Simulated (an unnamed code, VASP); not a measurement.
## ZnCu: VASP beside the unnamed code

Wanted: the spread between two codes on one cell, functional and k mesh. The cell is taken from a series of runs on this material, whose earlier steps may have relaxed, scaled, displaced or heated it; both programs get it as it stands.

Method: plane waves, with VASP 6.6.1 beside it; PBEsol, in the unnamed code.

### 1. The structure

It takes space group Pm-3m (No. 221, cubic). The conventional cell has a = 2.908 Å, b = 2.908 Å, c = 2.908 Å, α = 90.00°, β = 90.00°, γ = 90.00°. Zn has 8 Cu at 2.52 Å nearest. Cu has 8 Zn at 2.52 Å nearest. Farther neighbours are not listed.

### 2. VASP: zone-centre phonons, PBEsol

Second derivatives magnify differences that forces hide, and they need a tight electronic threshold.

Lines of VASP's logs that name or quote its potential files are left out.

File INCAR:

```
SYSTEM = ZnCu
PREC = Accurate
ENCUT = 600
EDIFF = 1E-08
NELM = 120
ISMEAR = 1
SIGMA = 0.2
LREAL = .FALSE.
ALGO = Normal
GGA = PS
NBANDS = 17
LASPH = .TRUE.
LORBIT = 11
LWAVE = .FALSE.
LCHARG = .FALSE.
ISIF = 2
IBRION = 8
GGA_COMPAT = .FALSE.
KPAR = 2
```

File POSCAR:

```
ZnCu
1.0
    2.9081802447      0.0000000000      0.0000000000
    0.0000000000      2.9081802447      0.0000000000
    0.0000000000      0.0000000000      2.9081802447
Zn Cu
1 1
Direct
    0.5000000000      0.5000000000      0.5000000000
    0.0000000000      0.0000000000      0.0000000000
```

File KPOINTS:

```
Automatic mesh
0
Gamma
16 16 16
0 0 0
```

PAW data sets: Zn and Cu (PBE family, release 64).

Run with:

```console
$ mpirun -np 2 vasp_std
```

Numbers of over 12 decimals in the logs are rounded to 6 here.

The program printed:

```text
[banner, memory and clock lines left out]
running    2 mpi-ranks, on    1 nodes
 distrk:  each k-point on    1 cores,    2 groups
 distr:  one band on    1 cores,    1 groups

 POSCAR found type information on POSCAR ZnCu
 POSCAR found :  2 types and       2 ions
|                                                                             |
|               ----> ADVICE to this user running VASP <----                  |
|                                                                             |
|     You enforced a specific xc type in the INCAR file but a different       |
|     [... a line on the potential file left out ...]
|     I HOPE YOU KNOW WHAT YOU ARE DOING!                                     |
|                                                                             |

 LDA part: xc-table for (Slater+PW92), standard interpolation
 POSCAR, INCAR and KPOINTS ok, starting setup
 FFT: planning ... GRIDC
 FFT: planning ... GRID_SOFT
 FFT: planning ... GRID
 WAVECAR not read
 entering main loop
       N       E                     dE             d eps       ncg     rms          rms(c)
DAV:   1     0.117718774316E+03    0.11772E+03   -0.12497E+04  6002   0.250E+03
DAV:   2    -0.303760534104E+01   -0.12076E+03   -0.11641E+03  5655   0.325E+02
DAV:   3    -0.741191629735E+01   -0.43743E+01   -0.43341E+01  6421   0.785E+01
DAV:   4    -0.744570798105E+01   -0.33792E-01   -0.33780E-01  6786   0.631E+00
DAV:   5    -0.744615692650E+01   -0.44895E-03   -0.44892E-03  6889   0.736E-01    0.106E+01
DAV:   6    -0.720350244237E+01    0.24265E+00   -0.18457E+01  5919   0.109E+02    0.652E+00
DAV:   7    -0.610453927694E+01    0.10990E+01   -0.39155E+00  5996   0.114E+02    0.238E+00
DAV:   8    -0.610388501085E+01    0.65427E-03   -0.18606E-01  7481   0.591E+00    0.132E+00
DAV:   9    -0.609360238254E+01    0.10283E-01   -0.11845E-02  6888   0.251E+00    0.832E-02
DAV:  10    -0.609355998904E+01    0.42393E-04   -0.82245E-04  8724   0.646E-01    0.485E-02
DAV:  11    -0.609355003179E+01    0.99573E-05   -0.88564E-05  7106   0.293E-01    0.102E-02
DAV:  12    -0.609354987628E+01    0.15551E-06   -0.51453E-06  8010   0.455E-02    0.157E-03
DAV:  13    -0.609354969898E+01    0.17730E-06   -0.23697E-07  8128   0.869E-03    0.967E-04
DAV:  14    -0.609354972308E+01   -0.24106E-07   -0.24851E-08  4830   0.439E-03    0.131E-04
DAV:  15    -0.609354970282E+01    0.20264E-07   -0.26603E-09  3220   0.714E-04    0.746E-05
DAV:  16    -0.609354970425E+01   -0.14356E-08   -0.16824E-10  3083   0.302E-04
   1 F= -.60935497E+01 E0= -.60931411E+01  d E =-.122568E-02
 Linear response reoptimize wavefunctions to high precision
DAV:   1    -0.609354970307E+01    0.11819E-08   -0.65034E-11  3215   0.224E-04
DAV:   2    -0.609354970311E+01   -0.33651E-10   -0.18413E-11  3047   0.513E-05
 Linear response DOF=           2
 Linear response progress:
  Degree of freedom:   1/  2
       N       E                     dE             d eps       ncg     rms          rms(c)
RMM:   1    -0.204922769220E+00   -0.20492E+00    0.32554E-02 19398   0.272E+00
RMM:   2    -0.205678757396E+00   -0.75599E-03   -0.81645E-03 19276   0.996E-01    0.473E-02
RMM:   3    -0.205940284156E+00   -0.26153E-03   -0.25670E-03 22779   0.327E-01    0.283E-02
RMM:   4    -0.205813261943E+00    0.12702E-03   -0.57510E-05 23382   0.705E-02    0.902E-03
RMM:   5    -0.205781295061E+00    0.31967E-04   -0.55988E-06 24039   0.231E-02    0.185E-03
RMM:   6    -0.205789810166E+00   -0.85151E-05   -0.36506E-07 22390   0.588E-03    0.813E-04
RMM:   7    -0.205791534216E+00   -0.17240E-05   -0.97509E-08 22067   0.312E-03    0.220E-04
RMM:   8    -0.205790987174E+00    0.54704E-06   -0.22427E-08 24383   0.116E-03    0.782E-05
RMM:   9    -0.205790432051E+00    0.55512E-06   -0.11150E-08 23458   0.359E-04    0.527E-05
RMM:  10    -0.205790525651E+00   -0.93600E-07   -0.97386E-09 24272   0.183E-04    0.721E-06
RMM:  11    -0.205790439068E+00    0.86583E-07   -0.75005E-09 23778   0.100E-04    0.241E-06
RMM:  12    -0.205790402970E+00    0.36097E-07   -0.61778E-09 24539   0.745E-05    0.708E-07
RMM:  13    -0.205790404407E+00   -0.14370E-08   -0.57008E-09 22739   0.674E-05    0.283E-07
 first order change of Fermi-energy  -0.11923E-03
 force on displaced ion       1 direction 1 :  -5.354  -0.000   0.000
 Linear response progress:
  Degree of freedom:   2/  2
       N       E                     dE             d eps       ncg     rms          rms(c)
RMM:   1    -0.239527721592E+00   -0.23953E+00   -0.12144E-01 19865   0.425E+00
RMM:   2    -0.238965514581E+00    0.56221E-03   -0.64075E-03 20263   0.109E+00    0.120E-01
RMM:   3    -0.238962409873E+00    0.31047E-05   -0.76190E-04 21773   0.291E-01    0.753E-02
RMM:   4    -0.239203453246E+00   -0.24104E-03   -0.36736E-04 22451   0.161E-01    0.130E-02
RMM:   5    -0.239160676655E+00    0.42777E-04   -0.18311E-05 21953   0.409E-02    0.593E-03
RMM:   6    -0.239145383292E+00    0.15293E-04   -0.14838E-06 21688   0.137E-02    0.217E-03
RMM:   7    -0.239143402445E+00    0.19808E-05   -0.28992E-07 20409   0.684E-03    0.868E-04
RMM:   8    -0.239137634777E+00    0.57677E-05   -0.79619E-08 23042   0.231E-03    0.206E-04
RMM:   9    -0.239134724007E+00    0.29108E-05   -0.87761E-09 23326   0.710E-04    0.975E-05
RMM:  10    -0.239133569515E+00    0.11545E-05   -0.78801E-09 23805   0.269E-04    0.384E-05
RMM:  11    -0.239133177695E+00    0.39182E-06   -0.77003E-09 22763   0.152E-04    0.814E-06
RMM:  12    -0.239133086539E+00    0.91155E-07   -0.77513E-09 23738   0.904E-05    0.380E-06
RMM:  13    -0.239133119966E+00   -0.33426E-07   -0.77735E-09 23622   0.706E-05    0.119E-06
RMM:  14    -0.239133135865E+00   -0.15899E-07   -0.78010E-09 21839   0.671E-05    0.110E-07
RMM:  15    -0.239133136820E+00   -0.95516E-09   -0.77947E-09 17802   0.655E-05    0.815E-08
 first order change of Fermi-energy   0.83994E-03
 force on displaced ion       2 direction 1 :  -5.343  -0.000   0.000
 Linear response finished
```

From OUTCAR (step 2):

```text
ion  position               nearest neighbor table
   1  0.500  0.500  0.500-   2 2.52   2 2.52   2 2.52   2 2.52   2 2.52   2 2.52   2 2.52   2 2.52

  LATTYP: Found a simple cubic cell.
 ALAT       =     2.9081802447

 Subroutine GETGRP returns: Found 48 space group operations
 (whereof 48 operations were pure point group operations)

The static configuration has the point symmetry O_h .

 Found    165 irreducible k-points:

   k-points           NKPTS =    165   k-points in BZ     NKDIM =    165   number of bands    NBANDS=     17

   dimension x,y,z NGX =    24 NGY =   24 NGZ =   24
   dimension x,y,z NGXF=    48 NGYF=   48 NGZF=   48

   ENCUT  =  600.0 eV  44.10 Ry    6.64 a.u.   5.81  5.81  5.81*2*pi/ulx,y,z

   NELECT =      23.0000    total number of electrons

 k-points in reciprocal lattice and weights: Automatic mesh
   0.00000000  0.00000000  0.00000000       0.000
   0.06250000  0.00000000  0.00000000       0.001
   0.12500000  0.00000000  0.00000000       0.001
   0.18750000  0.00000000  0.00000000       0.001
   0.25000000  0.00000000  0.00000000       0.001
   0.31250000  0.00000000  0.00000000       0.001
   0.37500000  0.00000000  0.00000000       0.001
   0.43750000  0.00000000  0.00000000       0.001
   0.50000000  0.00000000  0.00000000       0.001
[...]
0.50000000  0.50000000  0.43750000       0.001
   0.50000000  0.50000000  0.50000000       0.000

 average (electrostatic) potential at core
       1 -33.7628       2 -65.7769

  Total        0.1086705      0.1086705      0.1086705      0.0000000      0.0000000     -0.0000000
  in kB        7.0787770      7.0787770      7.0787770      0.0000000      0.0000000     -0.0000000
  external PRESSURE =       7.0787770 kB  Pullay stress =       0.0000000 kB

  energy-cutoff  :      600.00
  volume of cell :       24.60
      direct lattice vectors                 reciprocal lattice vectors
     2.908180245  0.000000000  0.000000000     0.343857642  0.000000000  0.000000000
     0.000000000  2.908180245  0.000000000     0.000000000  0.343857642  0.000000000
     0.000000000  0.000000000  2.908180245     0.000000000  0.000000000  0.343857642

 POSITION                                       TOTAL-FORCE (eV/Angst)
 -----------------------------------------------------------------------------------
      1.45409      1.45409      1.45409         0.000000      0.000000      0.000000
      0.00000      0.00000      0.00000         0.000000      0.000000      0.000000
 -----------------------------------------------------------------------------------
    total drift:                                0.000000      0.000000     -0.000000

 Eigenvectors and eigenvalues of the dynamical matrix
 ----------------------------------------------------

   1 f  =    6.368924 THz    40.017131 2PiTHz  212.444443 cm-1    26.339742 meV
             X         Y         Z           dx          dy          dz
      1.454090  1.454090  1.454090     0.702393    0.000000    0.000000
      0.000000  0.000000  0.000000    -0.711790    0.000000    0.000000

   2 f  =    6.368924 THz    40.017131 2PiTHz  212.444443 cm-1    26.339742 meV
             X         Y         Z           dx          dy          dz
      1.454090  1.454090  1.454090    -0.000000   -0.107673    0.694091
      0.000000  0.000000  0.000000     0.000000    0.109114   -0.703377

   3 f  =    6.368924 THz    40.017131 2PiTHz  212.444443 cm-1    26.339742 meV
             X         Y         Z           dx          dy          dz
      1.454090  1.454090  1.454090    -0.000000   -0.694091   -0.107673
      0.000000  0.000000  0.000000     0.000000    0.703377    0.109114

   4 f/i=    0.003224 THz     0.020260 2PiTHz    0.107554 cm-1     0.013335 meV
             X         Y         Z           dx          dy          dz
      1.454090  1.454090  1.454090    -0.154874   -0.623038   -0.307379
      0.000000  0.000000  0.000000    -0.152830   -0.614813   -0.303321

   5 f/i=    0.003224 THz     0.020260 2PiTHz    0.107554 cm-1     0.013335 meV
             X         Y         Z           dx          dy          dz
      1.454090  1.454090  1.454090     0.694736   -0.138891   -0.068523
      0.000000  0.000000  0.000000     0.685564   -0.137057   -0.067618

   6 f/i=    0.003224 THz     0.020260 2PiTHz    0.107554 cm-1     0.013335 meV
             X         Y         Z           dx          dy          dz
      1.454090  1.454090  1.454090     0.000000   -0.314924    0.638332
      0.000000  0.000000  0.000000     0.000000   -0.310767    0.629904

 ELASTIC MODULI CONTR FROM IONIC RELAXATION (kBar)
 Direction    XX          YY          ZZ          XY          YZ          ZX
 --------------------------------------------------------------------------------
 XX           0.0000      0.0000      0.0000      0.0000      0.0000      0.0000
 YY           0.0000      0.0000      0.0000      0.0000      0.0000      0.0000
 ZZ           0.0000      0.0000      0.0000      0.0000      0.0000      0.0000
 XY           0.0000      0.0000      0.0000      0.0000      0.0000      0.0000
 YZ           0.0000      0.0000      0.0000      0.0000      0.0000      0.0000
 ZX           0.0000      0.0000      0.0000      0.0000      0.0000      0.0000
 --------------------------------------------------------------------------------
```

(Part 1 of 2 ends here.)

[Lines on the potential files, build, host, timing and source positions are cut from VASP's logs without a mark.]

[Logs are printed without paths, hosts, clocks, repeated set-up lines and the standing remarks that a program may print on its own settings, such as how far it seeks lower states.]

[Hosts, paths, dates, database ids (printed as entryN), source tags and the programs' standing remarks are cut or masked in the printed files.]

[VASP runs that did not converge can be left out without a line of their own.]
